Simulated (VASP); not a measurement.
# CdBr2 (R-3m) in VASP: further runs

CdBr2 is run at these levels: LDA; tasks: single point, relaxation of the atoms.

Everything below comes from runs of VASP 6.6.1. Logs are shortened: lines on timing, memory, paths and dates and some standing lists are left out, and cuts for length are marked.

## Step 1: The cell of the first run

It takes space group R-3m (No. 166, trigonal). Conventional cell: a = 3.917 Å, b = 3.917 Å, c = 18.284 Å, α = 90.00°, β = 90.00°, γ = 120.00°. Cd (site symmetry -3m) has 6 Br at 2.74 Å within 3.6 Å. Within 3.6 Å of Br (site symmetry 3m) lie 3 Cd at 2.74 Å.

## Step 2: Single point, LDA

INCAR reads:

```
PREC     = Accurate       # precision mode
ENCUT    = 520            # plane-wave cutoff, eV
EDIFF    = 1E-6           # SCF threshold, eV
ISMEAR   = 0              # smearing method
SIGMA    = 0.02           # smearing width, eV
LREAL    = False          # projectors in reciprocal space
LASPH    = True           # aspherical terms in the spheres
NELM     = 100            # most SCF steps
ALGO     = Normal         # electronic algorithm
ISIF     = 2              # what is computed and relaxed
LWAVE    = False          # write WAVECAR
LCHARG   = False          # write CHGCAR
NBANDS   = 20             # bands
```

KPOINTS reads:

```
regular mesh
0
Gamma
  6 6 6
```

POSCAR reads:

```
CdBr2
1.0
    1.9585955261      1.1307956546      6.0947656329
   -1.9585955261      1.1307956546      6.0947656329
    0.0000000000     -2.2615913082      6.0947656331
Cd Br
1 2
Direct
    0.0000000000      0.0000000000      0.0000000000
    0.2491285467      0.2491285467      0.2491285467
    0.7508714533      0.7508714533      0.7508714533
```

Potentials or basis: VASP PAW LDA potentials, release 64 (Cd, Br).

Run with:

```bash
cat potpaw_LDA.64/Cd/POTCAR potpaw_LDA.64/Br/POTCAR > POTCAR
mpirun -np 1 vasp_std > vasp.out
```

OUTCAR:

```text
PREC = Accurate
   ENCUT = 520
   EDIFF = 1E-6
   ISMEAR = 0
   LREAL = False
   LASPH = True
   NELM = 100
   ISIF = 2

 ion  position               nearest neighbor table
   1  0.000  0.000  0.000-   3 2.74   3 2.74   2 2.74   2 2.74   3 2.74   2 2.74
   2  0.249  0.249  0.249-   1 2.74   1 2.74   1 2.74
   3  0.751  0.751  0.751-   1 2.74   1 2.74   1 2.74

  LATTYP: Found a trigonal (rhomboedric) cell.
 ALAT       =     6.5008432812
 COS(alpha) =     0.8184567445

  Lattice vectors:

 A1 = (   1.9585955261,   1.1307956546,   6.0947656329)
 A2 = (  -1.9585955261,   1.1307956546,   6.0947656329)
 A3 = (   0.0000000000,  -2.2615913082,   6.0947656331)

Analysis of symmetry for initial positions (statically):
=====================================================================
 Subroutine PRICEL returns:
 Original cell was already a primitive cell.

 Routine SETGRP: Setting up the symmetry group for a
 trigonal (rhombohedral) supercell.

 Subroutine GETGRP returns: Found 12 space group operations
 (whereof 12 operations were pure point group operations)
 out of a pool of 12 trial point group operations.

The static configuration has the point symmetry D_3d.

Analysis of symmetry for dynamics (positions and initial velocities):
=====================================================================
 Subroutine PRICEL returns:
 Original cell was already a primitive cell.

 Routine SETGRP: Setting up the symmetry group for a
 trigonal (rhombohedral) supercell.

 Subroutine GETGRP returns: Found 12 space group operations
 (whereof 12 operations were pure point group operations)
 out of a pool of 12 trial point group operations.

The dynamic configuration has the point symmetry D_3d.

 Subroutine INISYM returns: Found 12 space group operations
 (whereof 12 operations are pure point group operations),
 and found     1 'primitive' translations

----------------------------------------------------------------------------------------

                                     Primitive cell

  volume of cell :      80.9911

  direct lattice vectors                    reciprocal lattice vectors
     1.958595526  1.130795655  6.094765633     0.255284970  0.147388846  0.054691739
    -1.958595526  1.130795655  6.094765633    -0.255284970  0.147388846  0.054691739
     0.000000000 -2.261591308  6.094765633     0.000000000 -0.294777692  0.054691739

  length of vectors
     6.500843281  6.500843281  6.500843281     0.299808396  0.299808396  0.299808396

  position of ions in fractional coordinates (direct lattice)
     0.000000000  0.000000000  0.000000000
     0.249128547  0.249128547  0.249128547
     0.750871453  0.750871453  0.750871453

  ion indices of the primitive-cell ions
   primitive index   ion index
                 1           1
                 2           2
                 3           3

----------------------------------------------------------------------------------------

 KPOINTS: regular mesh

Automatic generation of k-mesh.
 Grid dimensions read from file:
 generate k-points for:    6    6    6

 Generating k-lattice:

  Cartesian coordinates                     Fractional coordinates (reciprocal lattice)
     0.042547495  0.024564808  0.009115290     0.166666667 -0.000000000  0.000000000
    -0.042547495  0.024564808  0.009115290    -0.000000000  0.166666667  0.000000000
     0.000000000 -0.049129615  0.009115290    -0.000000000 -0.000000000  0.166666667

  Length of vectors
     0.049968066  0.049968066  0.049968066

  Shift w.r.t. Gamma in fractional coordinates (k-lattice)
     0.000000000  0.000000000  0.000000000

 Subroutine IBZKPT returns following result:
 ===========================================

 Found     32 irreducible k-points:

 Following reciprocal coordinates:
            Coordinates               Weight
  0.000000  0.000000  0.000000      1.000000
  0.166667  0.000000 -0.000000      6.000000
  0.333333 -0.000000 -0.000000      6.000000
  0.500000 -0.000000 -0.000000      3.000000
  0.166667  0.166667 -0.000000      6.000000
  0.333333  0.166667  0.000000     12.000000
[... 16 lines left out ...]
  0.500000  0.500000  0.166667      6.000000
 -0.333333  0.500000  0.166667     12.000000
 [... further k-points ...]
   k-points           NKPTS =     32   k-points in BZ     NKDIM =     32   number of bands    NBANDS=     20
   number of dos      NEDOS =    301   number of ions     NIONS =      3
   total plane-waves  NPLWV = 110592
   dimension x,y,z NGX =    48 NGY =   48 NGZ =   48
   dimension x,y,z NGXF=    96 NGYF=   96 NGZF=   96
   ions per type =               1   2
   NGX,Y,Z   is equivalent  to a cutoff of  12.28, 12.28, 12.28 a.u.
   NGXF,Y,Z  is equivalent  to a cutoff of  24.55, 24.55, 24.55 a.u.
 SYSTEM =  unknown system
   PREC   = accura    normal or accurate (medium, high low for compatibility)
   ISTART =      0    job   : 0-new  1-cont  2-samecut
   ICHARG =      2    charge: 1-file 2-atom 10-const
   ISPIN  =      1    spin polarized calculation?
   LNONCOLLINEAR =      F non collinear calculations
   LSORBIT =      F    spin-orbit coupling
   LASPH  =      T    aspherical Exc in radial PAW
   ENCUT  =  520.0 eV  38.22 Ry    6.18 a.u.  12.09 12.09 12.09*2*pi/ulx,y,z
   NELM   =    100;   NELMIN=  2; NELMDL= -5     # of ELM steps
   EDIFF  = 0.1E-05   stopping-criterion for ELM
   LREAL  =      F    real-space projection
   EDIFFG = 0.1E-04   stopping-criterion for IOM
   NSW    =      0    number of steps for IOM
   IBRION =     -1    ionic relax: 0-MD 1-quasi-New 2-CG
   NFREE  =      0    steps in history (QN), initial steepest desc. (CG)
   ISIF   =      2    stress and relaxation
   ISYM   =      2    0-nonsym 1-usesym 2-fastsym
   POTIM  = 0.5000    time-step for ionic-motion
   TEBEG  =    0.0;   TEEND  =   0.0 temperature during run
   PSTRESS=    0.0 pullay stress
   NELECT =      26.0000    total number of electrons
   NUPDOWN=      -1.0000    fix difference up-down
   EMIN   =  10.00;   EMAX   =-10.00  energy-range for DOS
   EFERMI =   0.00;   METHOD = LEGACY
   ISMEAR =     0;   SIGMA  =   0.02  broadening in eV -4-tet -1-fermi 0-gaus
   EFERMI_NEDOS =   21; number of points for ismear=-14 and -15
   IALGO  =     38    algorithm
   IMIX   =      4    mixing-type and parameters
     AMIX     =   0.40;   BMIX     =  1.00
     AMIX_MAG =   1.60;   BMIX_MAG =  1.00
  volume/ion in A,a.u.               =      27.00       182.18
  Fermi-wavevector in a.u.,A,eV,Ry     =   1.120952  2.118292 17.096165  1.256533
  Thomas-Fermi vector in A             =   2.257602
   LORBIT       =      0    0 simple, 1 ext, 2 COOP (PROOUT), +10 PAW based schemes
   GGA     = CA    functional components
   LHFCALC =     F    Hartree Fock is set to
   AEXX    =    0.0000 exact exchange contribution
   IVDW    =     0    specifies the selected vdW correction
   LEPSILON=     F    determine dielectric tensor
   LRPA    =     F    only Hartree local field effects (RPA)
 non-spin polarized calculation
 Gauss-broadening in eV      SIGMA  =   0.02
  energy-cutoff  :      520.00
  volume of cell :       80.99
 maximum number of plane-waves:      2224
   NGX = 25   NGY = 25   NGZ = 25

 number of electron      25.9999997 magnetization

 Free energy of the ion-electron system (eV)
  ---------------------------------------------------
  ext. energy  EPLUGINS =         0.00000000
  ---------------------------------------------------
  free energy    TOTEN  =        -8.26842420 eV

  energy without entropy =       -8.26842420  energy(sigma->0) =       -8.26842420

 E-fermi :   0.4983     XC(G=0):  -9.4729

 val. band max:        0.3669132321   @ k =  -0.1667   0.1667   0.0000
 cond. band min:       2.9755639711   @ k =   0.0000   0.0000   0.0000
 fundamental gap:      2.6086507391
 Fermi energy:         0.4982887693

 k-point     1 :       0.0000    0.0000    0.0000
  band No.  band energies     occupation
      1     -13.8401      2.00000
      2     -13.0839      2.00000
      3      -6.8379      2.00000
      4      -6.8379      2.00000
      5      -6.7023      2.00000
      6      -6.4735      2.00000
[... 12 lines left out ...]
     19      10.9118      0.00000
     20      10.9118      0.00000

 k-point     2 :       0.1667    0.0000   -0.0000
  band No.  band energies     occupation
      1     -13.7068      2.00000
      2     -13.0805      2.00000
      3      -6.7978      2.00000
      4      -6.7720      2.00000
      5      -6.6284      2.00000
      6      -6.4953      2.00000
[... 12 lines left out ...]
     19      10.8160      0.00000
     20      11.2709      0.00000

 k-point     3 :       0.3333   -0.0000   -0.0000
  band No.  band energies     occupation
      1     -13.4086      2.00000
      2     -13.0821      2.00000
      3      -6.7583      2.00000
      4      -6.6965      2.00000
      5      -6.5342      2.00000
      6      -6.4370      2.00000
[... 12 lines left out ...]
     19       9.6634      0.00000
     20      10.8983      0.00000

 k-point     4 :       0.5000   -0.0000   -0.0000
  band No.  band energies     occupation
      1     -13.2168      2.00000
      2     -13.1114      2.00000
      3      -6.7593      2.00000
      4      -6.7058      2.00000
      5      -6.5366      2.00000
      6      -6.3591      2.00000
[... 12 lines left out ...]
     19      10.1935      0.00000
     20      11.1068      0.00000

 k-point     5 :       0.1667    0.1667   -0.0000
  band No.  band energies     occupation
      1     -13.6949      2.00000
      2     -13.0955      2.00000
      3      -6.7973      2.00000
      4      -6.7645      2.00000
      5      -6.6315      2.00000
      6      -6.4948      2.00000
[... 12 lines left out ...]
     19      10.7658      0.00000
     20      11.1697      0.00000
[... 353 lines left out ...]
      6      -6.4320      2.00000
[... 12 lines left out ...]
     19      10.2568      0.00000
     20      11.3738      0.00000

 k-point    22 :      -0.1667    0.3333    0.1667
  band No.  band energies     occupation
      1     -13.2354      2.00000
      2     -13.0936      2.00000
      3      -6.7243      2.00000
      4      -6.6352      2.00000
      5      -6.4932      2.00000
      6      -6.4240      2.00000
[... 12 lines left out ...]
     19      10.1700      0.00000
     20      11.0908      0.00000

 k-point    23 :       0.5000    0.5000    0.1667
  band No.  band energies     occupation
      1     -13.3075      2.00000
      2     -13.1878      2.00000
      3      -6.7527      2.00000
      4      -6.6929      2.00000
      5      -6.5125      2.00000
      6      -6.4643      2.00000
[... 12 lines left out ...]
     19       9.9344      0.00000
     20      11.2683      0.00000

 k-point    24 :      -0.3333    0.5000    0.1667
  band No.  band energies     occupation
      1     -13.1756      2.00000
      2     -13.1518      2.00000
      3      -6.7120      2.00000
      4      -6.6414      2.00000
      5      -6.4952      2.00000
      6      -6.4371      2.00000
[... 12 lines left out ...]
     19      10.4204      0.00000
     20      11.7639      0.00000

 [... further k-points ...]

------------------------ aborting loop because EDIFF is reached ----------------------------------------

  FORCE on cell =-STRESS in cart. coord.  units (eV):
  Direction    XX          YY          ZZ          XY          YZ          ZX
  --------------------------------------------------------------------------------------
  -------------------------------------------------------------------------------------
  Total        0.1740043      0.1740043      0.1940135      0.0000000      0.0000000      0.0000000
  in kB        3.4421785      3.4421785      3.8380032      0.0000000      0.0000000      0.0000000
  external PRESSURE =       3.5741201 kB  Pullay stress =       0.0000000 kB

 VOLUME and BASIS-vectors are now :
 -----------------------------------------------------------------------------
  energy-cutoff  :      520.00
  volume of cell :       80.99
      direct lattice vectors                 reciprocal lattice vectors
     1.958595526  1.130795655  6.094765633     0.255284970  0.147388846  0.054691739
    -1.958595526  1.130795655  6.094765633    -0.255284970  0.147388846  0.054691739
     0.000000000 -2.261591308  6.094765633     0.000000000 -0.294777692  0.054691739

 POSITION                                       TOTAL-FORCE (eV/Angst)
 -----------------------------------------------------------------------------------
      0.00000      0.00000      0.00000         0.000000      0.000000     -0.000000
      0.00000      0.00000      4.55514         0.000000     -0.000000     -0.056223
      0.00000      0.00000     13.72916         0.000000      0.000000      0.056223
 -----------------------------------------------------------------------------------
    total drift:                                0.000000      0.000000     -0.000000

  FREE ENERGIE OF THE ION-ELECTRON SYSTEM (eV)
  ---------------------------------------------------
  free  energy   TOTEN  =        -8.2684242000 eV

  energy  without entropy=       -8.2684242000  energy(sigma->0) =       -8.26842420
```

Wall time 54 s (1 thread of Intel Xeon Platinum 8488C (Sapphire Rapids), shared host); peak memory 0.27 GiB.

What came out:

```
Free energy            : -8.2684 eV
Pressure               : 0.4 GPa
Largest force          : 0.056 eV/Å
Band gap on the k mesh : 2.61 eV (least direct gap 2.83 eV)
```

Forces in eV/Å, atoms in the order of the input:
```
Cd   0.000  0.000  0.000
Br   0.000  0.000 -0.056
Br   0.000  0.000  0.056
```

Levels at points of the mesh, in eV from the valence-band top:
| k point | band 9 | band 10 | band 11 | band 12 | band 13 | band 14 | band 15 | band 16 | band 17 | band 18 |
| --- | --- | --- | --- | --- | --- | --- | --- | --- | --- | --- |
| (0.00, 0.00, 0.00) | -0.57 | -0.57 | -0.25 | -0.25 | -0.22 | 2.61 | 4.97 | 7.74 | 7.74 | 10.09 |
| (0.50, 0.00, 0.00) | -3.14 | -1.96 | -1.56 | -1.01 | -0.51 | 4.02 | 6.14 | 7.97 | 8.58 | 8.97 |
| (0.50, 0.50, 0.00) | -3.48 | -1.82 | -1.47 | -0.13 | -0.04 | 3.16 | 5.33 | 7.34 | 8.11 | 8.60 |
| (0.50, 0.50, 0.50) | -1.80 | -0.75 | -0.75 | -0.08 | -0.08 | 4.13 | 5.07 | 8.06 | 8.06 | 9.53 |

A k mesh can miss the band edges.

## Step 3: Single point, LDA

INCAR reads:

```
SYSTEM = CdBr2
ALGO = Normal
EDIFF = 1E-6
ENCUT = 520
ISIF = 2
ISMEAR = 0
LASPH = .TRUE.
LCHARG = .FALSE.
LREAL = .FALSE.
LWAVE = .FALSE.
NBANDS = 20
NELM = 80
PREC = Accurate
SIGMA = 0.01
```

KPOINTS reads:

```
k-points
0
G
  6 6 6
  0 0 0
```

POSCAR is that of step 2.

Potentials or basis: VASP PAW LDA potentials, release 64 (Cd, Br).

Run with:

```bash
cat potpaw_LDA.64/Cd/POTCAR potpaw_LDA.64/Br/POTCAR > POTCAR
mpirun -np 1 vasp_std > vasp.out
```

OUTCAR:

```text
SYSTEM = CdBr2
   EDIFF = 1E-6
   ENCUT = 520
   ISIF = 2
   ISMEAR = 0
   LASPH = .TRUE.
   LREAL = .FALSE.
   NELM = 80
   PREC = Accurate

 ion  position               nearest neighbor table
   1  0.000  0.000  0.000-   3 2.74   3 2.74   2 2.74   2 2.74   3 2.74   2 2.74
   2  0.249  0.249  0.249-   1 2.74   1 2.74   1 2.74
   3  0.751  0.751  0.751-   1 2.74   1 2.74   1 2.74

  LATTYP: Found a trigonal (rhomboedric) cell.
 ALAT       =     6.5008432812
 COS(alpha) =     0.8184567445
[... 745 lines left out ...]

  FORCE on cell =-STRESS in cart. coord.  units (eV):
  Direction    XX          YY          ZZ          XY          YZ          ZX
  --------------------------------------------------------------------------------------
  -------------------------------------------------------------------------------------
  Total        0.1740043      0.1740043      0.1940135     -0.0000000      0.0000000      0.0000000
  in kB        3.4421784      3.4421784      3.8380030     -0.0000000      0.0000000      0.0000000
  external PRESSURE =       3.5741200 kB  Pullay stress =       0.0000000 kB

 VOLUME and BASIS-vectors are now :
 -----------------------------------------------------------------------------
  energy-cutoff  :      520.00
  volume of cell :       80.99
      direct lattice vectors                 reciprocal lattice vectors
     1.958595526  1.130795655  6.094765633     0.255284970  0.147388846  0.054691739
    -1.958595526  1.130795655  6.094765633    -0.255284970  0.147388846  0.054691739
     0.000000000 -2.261591308  6.094765633     0.000000000 -0.294777692  0.054691739

 POSITION                                       TOTAL-FORCE (eV/Angst)
 -----------------------------------------------------------------------------------
      0.00000      0.00000      0.00000         0.000000      0.000000     -0.000000
      0.00000      0.00000      4.55514         0.000000     -0.000000     -0.056223
      0.00000      0.00000     13.72916         0.000000      0.000000      0.056223
 -----------------------------------------------------------------------------------
    total drift:                                0.000000      0.000000     -0.000000

  FREE ENERGIE OF THE ION-ELECTRON SYSTEM (eV)
  ---------------------------------------------------
  free  energy   TOTEN  =        -8.2684241999 eV

  energy  without entropy=       -8.2684241999  energy(sigma->0) =       -8.26842420
```

Run time: 54 s. Hardware: 1 thread of Intel Xeon Platinum 8488C (Sapphire Rapids), shared host; peak memory 0.27 GiB.

What came out:

| Item | Value |
| --- | --- |
| Free energy | -8.2684 eV |
| Pressure | 0.4 GPa |
| Largest force | 0.056 eV/Å |
| Band gap on the k mesh | 2.61 eV (least direct gap 2.83 eV) |

Forces on the atoms (eV/Å):
```
Cd   0.000  0.000  0.000
Br   0.000  0.000 -0.056
Br   0.000  0.000  0.056
```

A k mesh can miss the band edges. LDA gaps usually lie below the measured ones, often by a third to a half.

[end of part 1 of 2]
